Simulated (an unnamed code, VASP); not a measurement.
## SnS2 (Berndtite-2T): VASP beside the unnamed code

One calculation is typed for both programs; each brings its own data sets. How far apart do they land? The two relaxations start from unlike cells of this crystal (the structure described is the unnamed code's start), so only their ends are compared. Other levels of theory on this material are compared in a session of their own.

Method: plane waves, with VASP 6.6.1 beside it; LDA, PBE with D3(BJ) and PBE, in the unnamed code.

### 1. Starting point

The structure is trigonal, space group P-3m1 (No. 164). Conventional cell: a = 3.651 Å, b = 3.651 Å, c = 6.070 Å, α = 90.00°, β = 90.00°, γ = 120.00°. Nearest to Sn lie 6 S at 2.57 Å. S has 3 Sn at 2.57 Å nearest. Farther neighbours and most contacts between anions are not listed.

### 2. The unnamed code: relaxation of cell and atoms, LDA

The unnamed code runs on its default PAW (the set named soft_2) files.

The relaxed volume is the usual yardstick between codes: in a stiff, nearly cubic crystal its relative difference is about their pressure difference at one cell divided by the bulk modulus.

input.yaml reads:

```yaml
crystal:
  lattice:
    - [3.6509775816, 0.0, 0.0]
    - [-1.8254887908, 3.1618393343, 0.0]
    - [0.0, 0.0, 6.0699051329]
  atoms:
    - { symbol: Sn, position: [0.0, 0.0, 0.0] }
    - { symbol: S, position: [0.3333333333, 0.6666666667, 0.2428275382] }
    - { symbol: S, position: [0.6666666667, 0.3333333333, 0.7571724618] }
kpoints:
  mp_grid: { grid: [12, 12, 6] }
hamiltonian:
  xc: lda
scf:
  occupations: { method: fixed }
output:
  forces: true
  stress: true
  eigenvalues: true
relax:
  adjacent_minimum: "off"
  f_tol: 0.001
  max_steps: 60
  cell: { stress_tol: 0.01 }
```

Started as:

```console
$ dft run input.yaml --threads 8 --pin off --max-ram 16384MiB --backend cpu --events-out ev --progress --plain --runs-dir out
```

Numbers of over 12 decimals in the logs are rounded to 6 here.

Log:

```text
Engine: dft, aarch64-unknown-linux-gnu
Pseudopotentials: kind: paw
Pseudopotential: Sn, paw, valence charge 14, recommended cutoff 420 eV (normal), Sn.paw
Pseudopotential: S, paw, valence charge 6, recommended cutoff 420 eV (normal), S.paw
Functional definition: SPW92
  exchange = slater_x
  correlation = pw_c
Crystal: 3 atoms, lattice volume = 70.070 Å³
Basis set: ecut = 420 eV, 1341 PW (Γ)
Bands: 17, of which v1, the nominal top of the filled ones, is band 13 counted from 1 (12 counted from 0)
Symmetry: 12 space group operations
Space group: P-3m1 (ITA 164), of the structure as read, at distance tolerance 4.1e-5 Å
k-points: 100 of 864
Non-local potential: Sn, projectors of the file, l = 0: 2, l = 1: 2, l = 2: 2, l = 3: 2
Non-local potential: S, projectors of the file, l = 0: 2, l = 1: 2, l = 2: 2
PAW form: soft (Blöchl's): semilocal exchange-correlation on the pseudo side does not see the compensation charge
PAW frozen core: Sn, regenerated for the run's functional, and the local potential with it (the file was generated under x = pbe(κ = 0.804, μ = 0.219515), c = pbe(β = 0.066725))
PAW frozen core: S, regenerated for the run's functional, and the local potential with it (the file was generated under x = pbe(κ = 0.804, μ = 0.219515), c = pbe(β = 0.066725))
PAW one-centre angular grid: Sn, 590 points (default); XC on 64 Gauss nodes
PAW one-centre angular grid: S, 110 points (default); XC on 64 Gauss nodes
Initial density: superposition of atomic densities (neutral atoms: chi_scale 0, normalization atom), corrected by the library's trained network
Initial wavefunctions: pseudopotential atomic-orbital guess
Functional: x = slater, c = lda
SCF iter   1: F=—  HF=-7619.790908 eV  |F-HF|=—  |Δ(HF+E_count)|=         —  Δρ=7.40e-3  dr2=3.85e-2  ethr=1.77e-3  ⟨swp⟩=5.0  Hψ=8009  notcnv=0  defer=188
preconditioner: auto → Resta (q_TF=auto, 2.313 Å⁻¹)  ε∞=3.0  [insulator: Δε(μ)=1.285 eV  Ē_g=15.882 eV  n_scr=22 (ndim 8)  ℏωp=22.6 eV  f_vac=0.032  ε∞_Penn≈3.0]
SCF iter   2: F=—  HF=-7619.778999 eV  |F-HF|=—  |Δ(HF+E_count)|=   1.19e-2  Δρ=3.36e-3  dr2=5.27e-3  ethr=1.48e-4  ⟨swp⟩=2.0  Hψ=2747  notcnv=0  defer=195
SCF iter   3: F=—  HF=-7619.777427 eV  |F-HF|=—  |Δ(HF+E_count)|=   1.57e-3  Δρ=7.02e-4  dr2=3.00e-4  ethr=2.03e-5  ⟨swp⟩=2.0  Hψ=3205  notcnv=0  defer=195
SCF iter   4: F=—  HF=-7619.777367 eV  |F-HF|=—  |Δ(HF+E_count)|=   6.02e-5  Δρ=2.02e-4  dr2=3.04e-5  ethr=1.15e-6  ⟨swp⟩=2.1  Hψ=2753  notcnv=0  defer=196
SCF iter   5: F=—  HF=-7619.777366 eV  |F-HF|=—  |Δ(HF+E_count)|=   1.40e-6  Δρ=4.13e-5  dr2=1.61e-6  ethr=1.17e-7  ⟨swp⟩=2.3  Hψ=2725  notcnv=0  defer=22
SCF iter   6: F=—  HF=-7619.777366 eV  |F-HF|=—  |Δ(HF+E_count)|=   5.76e-7  Δρ=1.19e-5  dr2=1.21e-7  ethr=6.19e-9  ⟨swp⟩=2.0  Hψ=2966  notcnv=0  defer=28
SCF iter   7: F=-7619.777366 eV  HF=-7619.777366 eV  |F-HF|=6.60e-9  |Δ(HF+E_count)|=   7.47e-9  Δρ=3.32e-6  dr2=9.61e-9  ethr=3.85e-10  ⟨swp⟩=7.3  Hψ=8871  notcnv=0
SCF 1 converged in 7 iterations: F = -7619.777366 eV  dr2 = 9.61e-9
  greatest PAW one-centre occupation: 0.994 electrons in one spin orbital (limit 2), on the Sn atom at site 0 (counted from 0), in its partial waves of l = 2
relax step   1: F+E_penalty+E_count = -7619.77736618 eV  Δ(F+E_penalty+E_count) = +0.000e0 eV  max|allowed force component| = 1.031e-1 eV/Å  Δτ_max = 0.0000 Å  P = -1.752 GPa  Ω = 70.070 Å³  (7 SCF iters, dr2 threshold 1.00e-7 eV, accepted)
[...]
relax step   6: F+E_penalty+E_count = -7619.80198541 eV  Δ(F+E_penalty+E_count) = -1.595e-5 eV  max|allowed force component| = 1.191e-4 eV/Å  Δτ_max = 0.0005 Å  P = -0.000 GPa  Ω = 65.168 Å³  energy of the carried Pulay correction = +1.403e-3 eV  (4 SCF iters, dr2 threshold 3.54e-9 eV, accepted)
[...]
relax step   7: F+E_penalty+E_count = -7619.80085613 eV  Δ(F+E_penalty+E_count) = +1.129e-3 eV  max|allowed force component| = 9.797e-4 eV/Å  Δτ_max = 0.0000 Å  P = -0.004 GPa  Ω = 65.168 Å³  stress off target by 1.33e-2 GPa  SCF on the basis re-selected at this cell (its energy is not comparable with the rows above)  (6 SCF iters)
[...]
relax step   8: F+E_penalty+E_count = -7619.80087172 eV  Δ(F+E_penalty+E_count) = -1.558e-5 eV  max|allowed force component| = 1.031e-5 eV/Å  Δτ_max = 0.0011 Å  P = +0.000 GPa  Ω = 65.128 Å³  energy of the carried Pulay correction = +1.262e-5 eV  (5 SCF iters, dr2 threshold 4.40e-10 eV, accepted)
[...]
relax step   9: F+E_penalty+E_count = -7619.80085247 eV  Δ(F+E_penalty+E_count) = +1.924e-5 eV  max|allowed force component| = 2.584e-5 eV/Å  Δτ_max = 0.0000 Å  P = -0.000 GPa  Ω = 65.128 Å³  stress off target by 2.53e-4 GPa  SCF on the basis re-selected at this cell (its energy is not comparable with the rows above)  (5 SCF iters)
basis re-selected at this cell: Δ(F+E_penalty+E_count) = +1.924e-5 eV, ΔP = -0.000 GPa vs the last step (what re-selecting the basis moved, of the pressure what is left beyond the Pulay correction that the steps carried, after the strain that the cell walked since its last selection, with what the two solves' SCF thresholds leave and, on support functions, any second-order correction that the steps lacked; it is no m [...]
SCF converged after 5 iterations
Free energy (F): -7619.800852 eV
Harris-Foulkes:  -7619.800852 eV  (|F-HF|=1.82e-12)
Internal energy: -7619.800852 eV  (E = F + TS)
E sigma→0 (E₀):  -7619.800852 eV
Fermi energy:    7.053294 eV
--- Per-component energies (eV) ---
  E_band       = -110.693005
  E_kinetic    = 403.308625
  E_local      = -1499.102764  (includes V_loc(G=0)·N_el)
  E_nonlocal   = 33.372092
  E_hartree    = 799.863857
  E_xc         = -570.060075
  E_vxc        = -272.708582  (∫ρ·V_xc dr)
  E_paw        = -5138.372390  (= ΣΔE_a)
  E_vpaw       = -375.290114  (= ΣTr[D̂ρ^β])
  E_aug_tail   = 0.000002  (compensation charges beyond the density's cutoff)
  E_ewald      = -1649.541494
  E_core_change = 0.731293  (= ΣΔE_core)
  E_smearing   = -0.000000  (= −TS)
  E_closure    = -0.000000  (closes the sum)
  Σ components = -7619.800852   (vs F -7619.800852, Δ=0.00e0)
--- Forces (eV/Å), atoms counted from 1 ---
  atom   1  Sn     0.00000000    -0.00000000     0.00000000
  atom   2  S      0.00000000    -0.00000000     0.00002584
  atom   3  S     -0.00000000     0.00000000    -0.00002584
  max |Σ_I F_I| component: 1.85e-17 eV/Å
--- Stress (GPa, compression-positive) ---
       -0.000131      -0.000000       0.000000
        0.000000      -0.000131      -0.000000
        0.000000      -0.000000       0.000253
  P = ⅓ Tr σ = -0.0000 GPa (-0.000 kbar)
--- Band table (eV; the first three rows and the last of 100) ---
  k-point 0: bands = [... 9 lower, 6.2073, 6.4614, 6.4614, 7.0492, 8.6189, 10.3075, 12.1952, 12.1952]
  k-point 1: bands = [... 9 lower, 6.1629, 6.3776, 6.5249, 6.5249, 9.1147, 10.3393, 12.0999, 12.0999]
  k-point 2: bands = [... 9 lower, 6.1044, 6.1044, 6.6226, 6.6226, 9.7281, 10.3972, 11.9214, 11.9214]
  k-point 99: bands = [... 9 lower, 2.5762, 3.0729, 6.6322, 6.6322, 9.9523, 12.0004, 12.0004, 13.7242]
--- Relaxed structure (7 steps of the walk, 7 accepted, 2 SCFs on fresh bases) ---
  F+E_penalty+E_count = -7619.80085247 eV   max|allowed force component| = 2.584e-5 eV/Å   (the final SCF, on the basis selected at the relaxed cell)
  cell:  # Å, volume = 65.1278 Å³
    - [3.632183, 0.0, 0.0]
    - [-1.816091, 3.145563, 0]
    - [0.0, 0, 5.700332]
  atoms:
    - { symbol: Sn, position: [0, 0, 7.621089898420487e-19] }
    - { symbol: S, position: [0.333333, 0.666667, 0.257377] }
    - { symbol: S, position: [0.666667, 0.333333, 0.742623] }
```

Wall time 16 s (8 threads of Arm Neoverse N1, shared host); peak memory 0.47 GiB.

In the SCF lines HF is the Harris–Foulkes energy and dr2 the Hartree energy of the density residual, in eV; the loop may stop once dr2 is under the threshold and the program's other checks hold. Hψ counts applications of the Hamiltonian.

### 3. VASP: relaxation of cell and atoms, LDA

Its own start cell and the same functional (in two slightly different forms) and mesh now go to VASP, with its own data sets.

Lines of VASP's logs that name or quote its potential files are left out.

INCAR reads:

```
SYSTEM = SnS2
PREC = Accurate
ENCUT = 500
EDIFF = 1E-07
NELM = 120
ISMEAR = 0
SIGMA = 0.01
LREAL = .FALSE.
ALGO = Normal
GGA = CA
NBANDS = 19
LORBIT = 11
LWAVE = .FALSE.
LCHARG = .FALSE.
ISIF = 3
IBRION = 2
NSW = 80
EDIFFG = -0.005
LASPH = .TRUE.
GGA_COMPAT = .FALSE.
NELMIN = 4
EFERMI = MIDGAP
KPAR = 2
```

POSCAR reads:

```
SnS2
1.0
    3.6305817712      0.0000000000      0.0000000000
   -1.8152908856      3.1441753599      0.0000000000
    0.0000000000      0.0000000000      5.7069541356
Sn S
1 2
Direct
    0.0000000000      0.0000000000      0.0000000000
    0.3333333860      0.6666667721      0.2571077353
    0.6666666140      0.3333332279      0.7428922647
```

KPOINTS reads:

```
Automatic mesh
0
Gamma
12 12 6
0 0 0
```

PAW data sets: Sn_d and S (LDA family, release 64).

Started as:

```console
$ mpirun -np 2 vasp_std
```

Log:

```text
[banner, memory and clock lines left out]
running    2 mpi-ranks, on    1 nodes
 distrk:  each k-point on    1 cores,    2 groups
 distr:  one band on    1 cores,    1 groups

 POSCAR found type information on POSCAR SnS
 POSCAR found :  2 types and       3 ions
 LDA part: xc-table for (Slater(with rela. corr.)+CA(PZ))
 , standard interpolation
 POSCAR, INCAR and KPOINTS ok, starting setup
 FFT: planning ... GRIDC
 FFT: planning ... GRID_SOFT
 FFT: planning ... GRID
 WAVECAR not read
 entering main loop
       N       E                     dE             d eps       ncg     rms          rms(c)
DAV:   1     0.207947264114E+03    0.20795E+03   -0.12316E+04  3900   0.162E+03
DAV:   2     0.912561725222E+01   -0.19882E+03   -0.19227E+03  4044   0.407E+02
DAV:   3    -0.146707631316E+02   -0.23796E+02   -0.23170E+02  4703   0.121E+02
DAV:   4    -0.155688805061E+02   -0.89812E+00   -0.89588E+00  4685   0.246E+01
DAV:   5    -0.155925418229E+02   -0.23661E-01   -0.23658E-01  5467   0.410E+00    0.891E+00
DAV:   6    -0.151226252814E+02    0.46992E+00   -0.93124E-01  5765   0.108E+01    0.625E+00
DAV:   7    -0.150777821728E+02    0.44843E-01   -0.26230E-01  4718   0.328E+00    0.179E+00
DAV:   8    -0.150730231326E+02    0.47590E-02   -0.25951E-02  5118   0.156E+00    0.615E-01
DAV:   9    -0.150726054000E+02    0.41773E-03   -0.20403E-03  4332   0.345E-01    0.154E-01
DAV:  10    -0.150726010141E+02    0.43859E-05   -0.33369E-04  4981   0.124E-01    0.693E-02
DAV:  11    -0.150726017558E+02   -0.74170E-06   -0.23924E-05  4214   0.317E-02    0.130E-02
DAV:  12    -0.150726013924E+02    0.36339E-06   -0.19851E-06  4957   0.970E-03    0.975E-03
DAV:  13    -0.150726015152E+02   -0.12281E-06   -0.53952E-07  4665   0.704E-03    0.206E-03
DAV:  14    -0.150726015084E+02    0.67535E-08   -0.58582E-08  2440   0.163E-03
   1 F= -.15072602E+02 E0= -.15072602E+02  d E =-.150726E+02
 curvature:   0.00 expect dE= 0.000E+00 dE for cont linesearch  0.000E+00
 trial: gam= 0.00000 g(F)=  0.594E-06 g(S)=  0.611E-05 ort = 0.000E+00 (trialstep = 0.100E+01)
 search vector abs. value=  0.670E-05
 bond charge predicted
       N       E                     dE             d eps       ncg     rms          rms(c)
DAV:   1    -0.150726241444E+02   -0.22629E-04   -0.63500E-04  4486   0.244E-01    0.231E-02
DAV:   2    -0.150726118354E+02    0.12309E-04   -0.48820E-05  4728   0.861E-02    0.131E-02
DAV:   3    -0.150726071721E+02    0.46633E-05   -0.92442E-06  5002   0.416E-02    0.515E-03
DAV:   4    -0.150726067516E+02    0.42054E-06   -0.12687E-06  5664   0.115E-02    0.199E-03
DAV:   5    -0.150726067024E+02    0.49165E-07   -0.97899E-08  2413   0.406E-03
   2 F= -.15072607E+02 E0= -.15072607E+02  d E =-.519399E-05
 trial-energy change:   -0.000005  1 .order   -0.000005   -0.000007   -0.000004
 step:   2.3055(harm=  2.3055)  dis= 0.00028  next Energy=   -15.072609 (dE=-0.772E-05)
 reached required accuracy - stopping structural energy minimisation
```

From OUTCAR (step 3):

```text
ion  position               nearest neighbor table
   1  0.000  0.000  0.000-   2 2.56   3 2.56   3 2.56   2 2.56   3 2.56   2 2.56
   2  0.333  0.667  0.257-   1 2.56   1 2.56   1 2.56
   3  0.667  0.333  0.743-   1 2.56   1 2.56   1 2.56

  LATTYP: Found a hexagonal cell.
 ALAT       =     3.6305817712
 C/A-ratio  =     1.5719117473

 Subroutine GETGRP returns: Found 12 space group operations
 (whereof 12 operations were pure point group operations)

The static configuration has the point symmetry D_3d.

 Found    100 irreducible k-points:

   k-points           NKPTS =    100   k-points in BZ     NKDIM =    100   number of bands    NBANDS=     19

   dimension x,y,z NGX =    28 NGY =   28 NGZ =   42
   dimension x,y,z NGXF=    56 NGYF=   56 NGZF=   84

   ENCUT  =  500.0 eV  36.75 Ry    6.06 a.u.   6.62  6.62 10.41*2*pi/ulx,y,z

   NELECT =      26.0000    total number of electrons

 k-points in reciprocal lattice and weights: Automatic mesh
   0.00000000  0.00000000  0.00000000       0.001
   0.08333333 -0.00000000  0.00000000       0.007
   0.16666667 -0.00000000  0.00000000       0.007
   0.25000000  0.00000000  0.00000000       0.007
   0.33333333  0.00000000  0.00000000       0.007
   0.41666667  0.00000000  0.00000000       0.007
   0.50000000  0.00000000  0.00000000       0.003
   0.08333333  0.08333333  0.00000000       0.007
   0.16666667  0.08333333  0.00000000       0.014
[...]
0.33333333  0.25000000  0.50000000       0.014
   0.33333333  0.33333333  0.50000000       0.002

 average (electrostatic) potential at core
       1-101.1382       2 -85.9163       3 -85.9163

 E-fermi :   5.7446

 k-point     1 :       0.0000    0.0000    0.0000
  band No.  band energies     occupation
    ...
      9       4.3746      2.00000
     10       4.3746      2.00000
     11       4.6303      2.00000
     12       4.6303      2.00000
     13       5.1982      2.00000
     14       6.8369      0.00000
     15       8.4903      0.00000
     16      10.3825      0.00000
     17      10.3825      0.00000
     18      14.0751      0.00000
    ...

 k-point     2 :       0.0833   -0.0000    0.0000
  band No.  band energies     occupation
    ...
      9       3.5908      2.00000
     10       4.0428      2.00000
     11       4.3426      2.00000
     12       4.8147      2.00000
     13       5.2037      2.00000
     14       7.3476      0.00000
     15       8.9146      0.00000
     16      10.1499      0.00000
     17      10.5261      0.00000
     18      13.8281      0.00000
    ...

 k-point     3 :       0.1667   -0.0000    0.0000
  band No.  band energies     occupation
    ...
      9       2.3783      2.00000
     10       3.5503      2.00000
     11       3.5617      2.00000
     12       4.9257      2.00000
     13       5.1290      2.00000
     14       7.8851      0.00000
     15       9.3477      0.00000
     16      10.3942      0.00000
     17      10.8376      0.00000
     18      12.7869      0.00000
    ...

  Total        0.0086615      0.0086615     -0.0054803      0.0000000      0.0000000     -0.0000000
  in kB        0.2130585      0.2130584     -0.1348063      0.0000000      0.0000000     -0.0000000
  external PRESSURE =       0.0971035 kB  Pullay stress =       0.0000000 kB

  energy-cutoff  :      500.00
  volume of cell :       65.13
      direct lattice vectors                 reciprocal lattice vectors
     3.630782263  0.000000000  0.000000000     0.275422740  0.159015428  0.000000000
    -1.815391132  3.144348991  0.000000000     0.000000000  0.318030856  0.000000000
     0.000000000  0.000000000  5.705222112     0.000000000 -0.000000000  0.175278014

 POSITION                                       TOTAL-FORCE (eV/Angst)
 -----------------------------------------------------------------------------------
      1.81539      3.14435      0.00000         0.000000      0.000000      0.000000
     -0.00000      2.09623      1.46698         0.000000      0.000000      0.004907
      1.81539      1.04812      4.23825        -0.000000     -0.000000     -0.004907
 -----------------------------------------------------------------------------------
    total drift:                               -0.000000      0.000000      0.000000

  FREE ENERGIE OF THE ION-ELECTRON SYSTEM (eV)
  ---------------------------------------------------
  free  energy   TOTEN  =       -15.0726067024 eV

  energy  without entropy=      -15.0726067024  energy(sigma->0) =      -15.07260670

 reached required accuracy - stopping structural energy minimisation

 total charge
# of ion       s       p       d       tot
------------------------------------------
    1        1.041   1.089  10.152  12.282
    2        1.367   2.323   0.000   3.690
    3        1.367   2.323   0.000   3.690
--------------------------------------------------
tot          3.774   5.735  10.152  19.662

[... 3 further parts left out ...]
```

CONTCAR:

```
SnS2
   1.00000000000000
     3.6307822634257647    0.0000000000000000    0.0000000000000000
    -1.8153911317128824    3.1443489911473765    0.0000000000000000
     0.0000000000000000    0.0000000000000000    5.7052221117486024
  Sn              S
     1     2
Direct
     1.0000000000000000    1.0000000000000000    0.0000000000000000
     0.3333333859999996    0.6666667721000010    0.2571287070244637
     0.6666666140000004    0.3333332278999990    0.7428712929755363
```

### 4. Comparison

Known differences besides the potentials themselves: the two LDA forms differ slightly; fixed occupations in the unnamed code, narrow Gaussian smearing in VASP; the cutoff is 420 eV in the unnamed code and 500 eV in VASP; VASP's log shows a relativistic correction to its local exchange, the unnamed code's none; the unnamed code adds a Pulay correction to the stress that steers its cell, VASP none. Total energies have different zeros and are not compared.

Both answers:

```
                                         quantity  unnamed  VASP  difference
                                      volume (Å³)   65.13  65.13     -0.01 %
edge a after relaxation, in the typed setting (Å)   3.632  3.631     +0.04 %
edge c after relaxation, in the typed setting (Å)   5.700  5.705     -0.09 %
```

(Continued in part 2 of 2.)

[Lines on the potential files, build, host, timing and source positions are cut from VASP's logs without a mark.]

[Logs are printed without paths, hosts, clocks, repeated set-up lines and the standing remarks that a program may print on its own settings, such as how far it seeks lower states.]

[Hosts, paths, dates, database ids (printed as entryN), source tags and the programs' standing remarks are cut or masked in the printed files.]

[VASP runs that did not converge can be left out without a line of their own.]
